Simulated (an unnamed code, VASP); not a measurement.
## TbO2 in two plane-wave programs

One calculation is typed for both programs; each brings its own data sets and cutoff. How far apart do they land?

Main program and level: unnamed code; plane waves, with VASP 6.6.1 beside it; single point at PBEsol, DFT+U.

In doubt: a part-filled 4f shell, where there is one, can sit in one of many states, so energies may not be the lowest and differences between runs may mislead; derivatives with an open 4f shell can jump between states, which bears on forces and vibrations.

**1. Starting point**

It takes space group Fm-3m (No. 225, cubic). The conventional cell has a = 5.220 Å, b = 5.220 Å, c = 5.220 Å, α = 90.00°, β = 90.00°, γ = 90.00°. Nearest to Tb lie 8 O at 2.26 Å. O has 4 Tb at 2.26 Å nearest. Farther neighbours and most contacts between anions are not listed.

**2. VASP: single point, PBEsol, DFT+U**

A single point gives forces, pressure and levels at one fixed geometry, so differences don't come from the geometry; what else differs is listed under the comparison.

Lines of VASP's logs that name or quote its potential files are left out.

The input, INCAR:

```
SYSTEM = TbO2
PREC = Accurate
ENCUT = 520
EDIFF = 1E-06
NELM = 150
ISMEAR = -1
SIGMA = 0.05
LREAL = .FALSE.
ALGO = Normal
GGA = PS
NBANDS = 27
ISPIN = 2
MAGMOM = 6 0 0
LDAU = .TRUE.
LDAUTYPE = 2
LDAUL = 3 -1
LDAUU = 6 0
LDAUJ = 0 0
LDAUPRINT = 1
LASPH = .TRUE.
LMAXMIX = 6
AMIX = 0.2
BMIX = 1E-04
AMIX_MAG = 0.8
BMIX_MAG = 1E-04
LORBIT = 11
LWAVE = .FALSE.
LCHARG = .FALSE.
KPAR = 8
ISIF = 2
```

The input, POSCAR:

```
TbO2
1.0
    0.0000000000      2.6100000000      2.6100000000
    2.6100000000      0.0000000000      2.6100000000
    2.6100000000      2.6100000000      0.0000000000
Tb O
1 2
Direct
    0.0000000000      0.0000000000      0.0000000000
    0.2500000000      0.2500000000      0.2500000000
    0.7500000000      0.7500000000      0.7500000000
```

The input, KPOINTS:

```
Automatic mesh
0
Gamma
7 7 7
0 0 0
```

Potentials, in the order of the species: Tb and O (PBE family, release 64).

Run with:

```sh
$ mpirun -np 8 vasp_std
```

Numbers of over 12 decimals in the logs are rounded to 6 here.

Log:

```text
[banner, memory and clock lines left out]
running    8 mpi-ranks, on    1 nodes
 distrk:  each k-point on    1 cores,    8 groups
 distr:  one band on    1 cores,    1 groups

 POSCAR found type information on POSCAR TbO
 POSCAR found :  2 types and       3 ions
|                                                                             |
|           W    W    AA    RRRRR   N    N  II  N    N   GGGG   !!!           |
|           W    W   A  A   R    R  NN   N  II  NN   N  G    G  !!!           |
|           W    W  A    A  R    R  N N  N  II  N N  N  G       !!!           |
|           W WW W  AAAAAA  RRRRR   N  N N  II  N  N N  G  GGG   !            |
|           WW  WW  A    A  R   R   N   NN  II  N   NN  G    G                |
|           W    W  A    A  R    R  N    N  II  N    N   GGGG   !!!           |
|                                                                             |
|     For optimal performance we recommend to set                             |
|       NCORE = 2 up to number-of-cores-per-socket                            |
|     NCORE specifies how many cores store one orbital (NPAR=cpu/NCORE).      |
|     This setting can greatly improve the performance of VASP for DFT.       |
|     The default, NCORE=1 might be grossly inefficient on modern             |
|     multi-core architectures or massively parallel machines. Do your        |
|     Unfortunately you need to use the default for GW and RPA                |
|     calculations (for HF NCORE is supported but not extensively tested      |
|     yet).                                                                   |
|                                                                             |

|                                                                             |
|               ----> ADVICE to this user running VASP <----                  |
|                                                                             |
|     You enforced a specific xc type in the INCAR file but a different       |
|     [... a line on the potential file left out ...]
|     I HOPE YOU KNOW WHAT YOU ARE DOING!                                     |
|                                                                             |

 LDA part: xc-table for (Slater+PW92), standard interpolation
 POSCAR, INCAR and KPOINTS ok, starting setup
 FFT: planning ... GRIDC
 FFT: planning ... GRID_SOFT
 FFT: planning ... GRID
 WAVECAR not read
 entering main loop
       N       E                     dE             d eps       ncg     rms          rms(c)
DAV:   1     0.214696719505E+03    0.21470E+03   -0.12506E+04  3132   0.578E+03
DAV:   2     0.297507405780E+00   -0.21440E+03   -0.16881E+03  2861   0.548E+02
DAV:   3    -0.284400606194E+02   -0.28738E+02   -0.27877E+02  2970   0.149E+02
DAV:   4    -0.314485056258E+02   -0.30084E+01   -0.29914E+01  4190   0.340E+01
DAV:   5    -0.316757398259E+02   -0.22723E+00   -0.22698E+00  3808   0.978E+00    0.586E+01
DAV:   6    -0.281515761924E+02    0.35242E+01   -0.15474E+01  2999   0.157E+02    0.115E+02
DAV:   7    -0.282939948009E+02   -0.14242E+00   -0.35241E+00  3216   0.149E+01    0.137E+02
DAV:   8    -0.280052883038E+02    0.28871E+00   -0.22500E+00  3404   0.523E+01    0.209E+02
DAV:   9    -0.279732773874E+02    0.32011E-01   -0.50630E-01  3824   0.108E+01    0.217E+02
DAV:  10    -0.292286429926E+02   -0.12554E+01   -0.54266E+00  2649   0.107E+02    0.165E+02
DAV:  11    -0.383278318178E+02   -0.90992E+01   -0.19396E+01  2901   0.290E+02    0.174E+02
DAV:  12    -0.385369577438E+02   -0.20913E+00   -0.44956E+00  3737   0.150E+01    0.162E+02
DAV:  13    -0.369238615092E+02    0.16131E+01   -0.57158E-01  2998   0.216E+01    0.129E+02
DAV:  14    -0.315956311047E+02    0.53282E+01   -0.50206E+00  2572   0.894E+01    0.697E+01
[...]
DAV:  49    -0.280759052175E+02   -0.16007E-04   -0.30446E-05  3459   0.478E-02    0.590E-01
DAV:  50    -0.280760340127E+02   -0.12880E-03   -0.65027E-04  3149   0.426E-01    0.546E-01
DAV:  51    -0.280760221821E+02    0.11831E-04   -0.82563E-04  3004   0.825E-01    0.989E-01
DAV:  52    -0.280760257821E+02   -0.36000E-05   -0.10314E-04  3879   0.128E-01    0.134E-01
DAV:  53    -0.280760240491E+02    0.17330E-05   -0.80730E-05  3037   0.254E-01    0.289E-01
DAV:  54    -0.280760221279E+02    0.19212E-05   -0.27442E-05  3796   0.777E-02    0.206E-01
DAV:  55    -0.280760210789E+02    0.10490E-05   -0.31938E-06  1302   0.390E-02    0.279E-01
DAV:  56    -0.280760215355E+02   -0.45658E-06   -0.55145E-06  2253   0.768E-02
   1 F= -.28076022E+02 E0= -.28072696E+02  d E =-.665042E-02  mag=     6.9439
```

From OUTCAR (step 2):

```text
ion  position               nearest neighbor table
   1  0.000  0.000  0.000-   2 2.26   3 2.26   3 2.26   3 2.26   3 2.26   2 2.26   2 2.26   2 2.26

  LATTYP: Found a face centered cubic cell.
 ALAT       =     5.2200000000

 Subroutine GETGRP returns: Found 48 space group operations
 (whereof 48 operations were pure point group operations)

The static configuration has the point symmetry O_h .

 Found     20 irreducible k-points:

   k-points           NKPTS =     20   k-points in BZ     NKDIM =     20   number of bands    NBANDS=     27

   dimension x,y,z NGX =    28 NGY =   28 NGZ =   28
   dimension x,y,z NGXF=    56 NGYF=   56 NGZF=   56

   ENCUT  =  520.0 eV  38.22 Ry    6.18 a.u.   6.86  6.86  6.86*2*pi/ulx,y,z

   NELECT =      31.0000    total number of electrons

 k-points in reciprocal lattice and weights: Automatic mesh
   0.00000000  0.00000000  0.00000000       0.003
   0.14285714  0.00000000  0.00000000       0.023
   0.28571429  0.00000000  0.00000000       0.023
   0.42857143  0.00000000  0.00000000       0.023
   0.14285714  0.14285714  0.00000000       0.017
   0.28571429  0.14285714  0.00000000       0.070
   0.42857143  0.14285714  0.00000000       0.070
  -0.42857143  0.14285714  0.00000000       0.070
  -0.28571429  0.14285714  0.00000000       0.070
[...]
-0.42857143  0.42857143  0.14285714       0.070
  -0.28571429  0.42857143  0.14285714       0.070

atom =   1  type =  1  l = 3

 onsite density matrix

spin component  1

  1.0003  0.0000  0.0008  0.0000  0.0000 -0.0000  0.0000
  0.0000  1.0161  0.0000  0.0000  0.0000  0.0000 -0.0000
  0.0008  0.0000  0.9999 -0.0000  0.0000  0.0000 -0.0000
  0.0000  0.0000 -0.0000  1.0010 -0.0000  0.0000 -0.0000
  0.0000  0.0000  0.0000 -0.0000  0.9999  0.0000 -0.0008
 -0.0000  0.0000  0.0000  0.0000  0.0000  0.9992 -0.0000
  0.0000 -0.0000 -0.0000 -0.0000 -0.0008 -0.0000  1.0003

spin component  2

  0.0399  0.0000  0.0144 -0.0000  0.0000 -0.0000  0.0000
  0.0000  0.3701  0.0000  0.0000  0.0000 -0.0000 -0.0000
  0.0144  0.0000  0.0324 -0.0000 -0.0000  0.0000 -0.0000
 -0.0000  0.0000 -0.0000  0.0510  0.0000 -0.0000  0.0000
  0.0000  0.0000 -0.0000  0.0000  0.0324  0.0000 -0.0144
 -0.0000 -0.0000  0.0000 -0.0000  0.0000  0.0213 -0.0000
  0.0000 -0.0000 -0.0000  0.0000 -0.0144 -0.0000  0.0399

 occupancies and eigenvectors

  o =  0.0213  v =  0.0000  0.0000  0.0000  0.0000  0.0000  0.0000  0.0000 -0.6124  0.0000  0.7906  0.0000  0.0007 -0.0003  0.0005      0.0000  0.0000  0.0000  0.0000  0.0000  0.0000  0.0000  0.0000  0.0000  0.0000  0.0000  0.0000  0.0000  0.0000
  o =  0.0213  v =  0.0000  0.0000  0.0000  0.0000  0.0000  0.0000  0.0000 -0.0005  0.0000  0.0007  0.0000 -0.7906 -0.0011 -0.6124      0.0000  0.0000  0.0000  0.0000  0.0000  0.0000  0.0000  0.0000  0.0000  0.0000  0.0000  0.0000  0.0000  0.0000
  o =  0.0213  v =  0.0000  0.0000  0.0000  0.0000  0.0000  0.0000  0.0000 -0.0002  0.0000  0.0002  0.0000 -0.0009  1.0000 -0.0007      0.0000  0.0000  0.0000  0.0000  0.0000  0.0000  0.0000  0.0000  0.0000  0.0000  0.0000  0.0000  0.0000  0.0000
  o =  0.0510  v =  0.0000  0.0000  0.0000  0.0000  0.0000  0.0000  0.0000 -0.7906  0.0000 -0.6124 -0.0000 -0.0000 -0.0000  0.0000      0.0000  0.0000  0.0000  0.0000  0.0000  0.0000  0.0000  0.0000  0.0000  0.0000  0.0000  0.0000  0.0000  0.0000
  o =  0.0510  v =  0.0000  0.0000  0.0000  0.0000  0.0000  0.0000  0.0000 -0.0000 -0.0000 -0.0000 -0.0001  0.6124 -0.0000 -0.7906      0.0000  0.0000  0.0000  0.0000  0.0000  0.0000  0.0000  0.0000  0.0000  0.0000  0.0000  0.0000  0.0000  0.0000
  o =  0.0510  v =  0.0000  0.0000  0.0000  0.0000  0.0000  0.0000  0.0000  0.0000 -0.0000  0.0000 -1.0000 -0.0000  0.0000  0.0000      0.0000  0.0000  0.0000  0.0000  0.0000  0.0000  0.0000  0.0000  0.0000  0.0000  0.0000  0.0000  0.0000  0.0000
  o =  0.3701  v =  0.0000  0.0000  0.0000  0.0000  0.0000  0.0000  0.0000  0.0000  1.0000 -0.0000  0.0000  0.0000 -0.0000 -0.0000      0.0000  0.0000  0.0000  0.0000  0.0000  0.0000  0.0000  0.0000  0.0000  0.0000  0.0000  0.0000  0.0000  0.0000
  o =  0.9992  v =  0.0000 -0.0000  0.0000 -0.0000 -0.0008  1.0000 -0.0006  0.0000  0.0000  0.0000  0.0000  0.0000  0.0000  0.0000      0.0000  0.0000  0.0000  0.0000  0.0000  0.0000  0.0000  0.0000  0.0000  0.0000  0.0000  0.0000  0.0000  0.0000
  o =  0.9992  v =  0.0000 -0.0000 -0.0000 -0.0000  0.7906  0.0010  0.6124  0.0000  0.0000  0.0000  0.0000  0.0000  0.0000  0.0000      0.0000  0.0000  0.0000  0.0000  0.0000  0.0000  0.0000  0.0000  0.0000  0.0000  0.0000  0.0000  0.0000  0.0000
  o =  0.9992  v = -0.6124  0.0000  0.7906  0.0000  0.0000 -0.0000  0.0000  0.0000  0.0000  0.0000  0.0000  0.0000  0.0000  0.0000      0.0000  0.0000  0.0000  0.0000  0.0000  0.0000  0.0000  0.0000  0.0000  0.0000  0.0000  0.0000  0.0000  0.0000
  o =  1.0010  v =  0.0000  0.0000 -0.0000  0.0014 -0.6124 -0.0000  0.7906  0.0000  0.0000  0.0000  0.0000  0.0000  0.0000  0.0000      0.0000  0.0000  0.0000  0.0000  0.0000  0.0000  0.0000  0.0000  0.0000  0.0000  0.0000  0.0000  0.0000  0.0000
  o =  1.0010  v = -0.7906 -0.0000 -0.6124 -0.0000 -0.0000  0.0000 -0.0000  0.0000  0.0000  0.0000  0.0000  0.0000  0.0000  0.0000      0.0000  0.0000  0.0000  0.0000  0.0000  0.0000  0.0000  0.0000  0.0000  0.0000  0.0000  0.0000  0.0000  0.0000
  o =  1.0010  v =  0.0000 -0.0000  0.0000 -1.0000 -0.0009 -0.0000  0.0011  0.0000  0.0000  0.0000  0.0000  0.0000  0.0000  0.0000      0.0000  0.0000  0.0000  0.0000  0.0000  0.0000  0.0000  0.0000  0.0000  0.0000  0.0000  0.0000  0.0000  0.0000
  o =  1.0161  v =  0.0000 -1.0000  0.0000  0.0000 -0.0000 -0.0000  0.0000  0.0000  0.0000  0.0000  0.0000  0.0000  0.0000  0.0000      0.0000  0.0000  0.0000  0.0000  0.0000  0.0000  0.0000  0.0000  0.0000  0.0000  0.0000  0.0000  0.0000  0.0000

 average (electrostatic) potential at core
       1 -43.0990       2 -70.6474       3 -70.6474

 E-fermi :   2.7421

 spin component 1
 k-point     1 :       0.0000    0.0000    0.0000
  band No.  band energies     occupation
    ...
     15      -1.8829      1.00000
     16      -1.8829      1.00000
     17       2.4514      0.99702
     18       2.4514      0.99702
     19       2.4514      0.99702
     20       7.7541      0.00000
     21       7.7541      0.00000
     22       9.0882      0.00000
     23      14.1508      0.00000
     24      14.1508      0.00000
    ...

 k-point     2 :       0.1429    0.0000    0.0000
  band No.  band energies     occupation
    ...
     15      -1.6832      1.00000
     16      -1.3264      1.00000
     17       2.0078      1.00000
     18       2.1873      0.99998
     19       2.1873      0.99998
     20       8.0551      0.00000
     21       8.0551      0.00000
     22       9.7398      0.00000
     23      13.4549      0.00000
     24      13.8652      0.00000
    ...

 k-point     3 :       0.2857    0.0000    0.0000
  band No.  band energies     occupation
    ...
     15      -1.2513      1.00000
     16      -0.1484      1.00000
     17       1.2066      1.00000
     18       1.7707      1.00000
     19       1.7707      1.00000
     20       8.4705      0.00000
     21       8.4705      0.00000
     22      10.3491      0.00000
     23      12.9519      0.00000
     24      13.3523      0.00000
    ...

 k-point     4 :       0.4286    0.0000    0.0000
  band No.  band energies     occupation
    ...
     15      -0.9550      1.00000
     16       0.6495      1.00000
     17       0.7332      1.00000
     18       1.6223      1.00000
     19       1.6223      1.00000
     20       8.5202      0.00000
     21       8.5202      0.00000
     22      10.5880      0.00000
     23      12.1210      0.00000
     24      13.0897      0.00000
    ...

 k-point     5 :       0.1429    0.1429    0.0000
  band No.  band energies     occupation
    ...
     15      -1.6063      1.00000
     16      -1.1176      1.00000
     17       1.1598      1.00000
     18       2.4905      0.99352
     19       2.4905      0.99352
     20       8.0292      0.00000
     21       8.1661      0.00000
     22       9.9755      0.00000
     23      13.5210      0.00000
     24      13.5210      0.00000
    ...

 k-point     6 :       0.2857    0.1429    0.0000
  band No.  band energies     occupation
    ...
     15      -1.2203      1.00000
     16      -0.0865      1.00000
     17       0.2736      1.00000
     18       2.1928      0.99998
     19       2.2892      0.99988
     20       8.4130      0.00000
     21       8.4165      0.00000
     22      10.6903      0.00000
     23      12.7592      0.00000
     24      13.0299      0.00000
    ...

  Total        0.8422952      0.8422952      0.8422952     -0.0000000      0.0000000     -0.0000000
  in kB       37.9510142     37.9510142     37.9510142     -0.0000000      0.0000000     -0.0000000
  external PRESSURE =      37.9510142 kB  Pullay stress =       0.0000000 kB

  energy-cutoff  :      520.00
  volume of cell :       35.56
      direct lattice vectors                 reciprocal lattice vectors
     0.000000000  2.610000000  2.610000000    -0.191570881  0.191570881  0.191570881
     2.610000000  0.000000000  2.610000000     0.191570881 -0.191570881  0.191570881
     2.610000000  2.610000000  0.000000000     0.191570881  0.191570881 -0.191570881

 POSITION                                       TOTAL-FORCE (eV/Angst)
 -----------------------------------------------------------------------------------
      0.00000      0.00000      0.00000        -0.000000     -0.000000     -0.000000
      1.30500      1.30500      1.30500        -0.000000      0.000000     -0.000000
      3.91500      3.91500      3.91500         0.000000      0.000000      0.000000
 -----------------------------------------------------------------------------------
    total drift:                               -0.000000     -0.000000      0.000000

  FREE ENERGIE OF THE ION-ELECTRON SYSTEM (eV)
  ---------------------------------------------------
  free  energy   TOTEN  =       -28.0760215355 eV

  energy  without entropy=      -28.0693711187  energy(sigma->0) =      -28.07269633

 total charge
# of ion       s       p       d       f       tot
--------------------------------------------------
    1        2.050   5.707   0.687   7.593  16.037
    2        1.565   3.466   0.000   0.000   5.031
    3        1.565   3.466   0.000   0.000   5.031
--------------------------------------------------
tot          5.180  12.640   0.687   7.593  26.100

 magnetization (x)
# of ion       s       p       d       f       tot
--------------------------------------------------
    1       -0.003  -0.052   0.030   6.426   6.401
    2        0.004   0.173   0.000   0.000   0.177
    3        0.004   0.173   0.000   0.000   0.177
--------------------------------------------------
tot          0.005   0.294   0.030   6.426   6.756

[... 6 further parts left out ...]
```

The cell holds one magnetic atom, so no antiferromagnetic order fits into it. DFT+U on an f shell has many metastable occupations, and no search among them was made. At this level the cell is under a pressure of 3.8 GPa, so at these settings it is away from equilibrium.

[end of part 1 of 2]

[Lines on the potential files, build, host, timing and source positions are cut from VASP's logs without a mark.]

[Logs are printed without paths, hosts, clocks, repeated set-up lines and the standing remarks that a program may print on its own settings, such as how far it seeks lower states.]

[Hosts, paths, dates, database ids (printed as entryN), source tags and the programs' standing remarks are cut or masked in the printed files.]
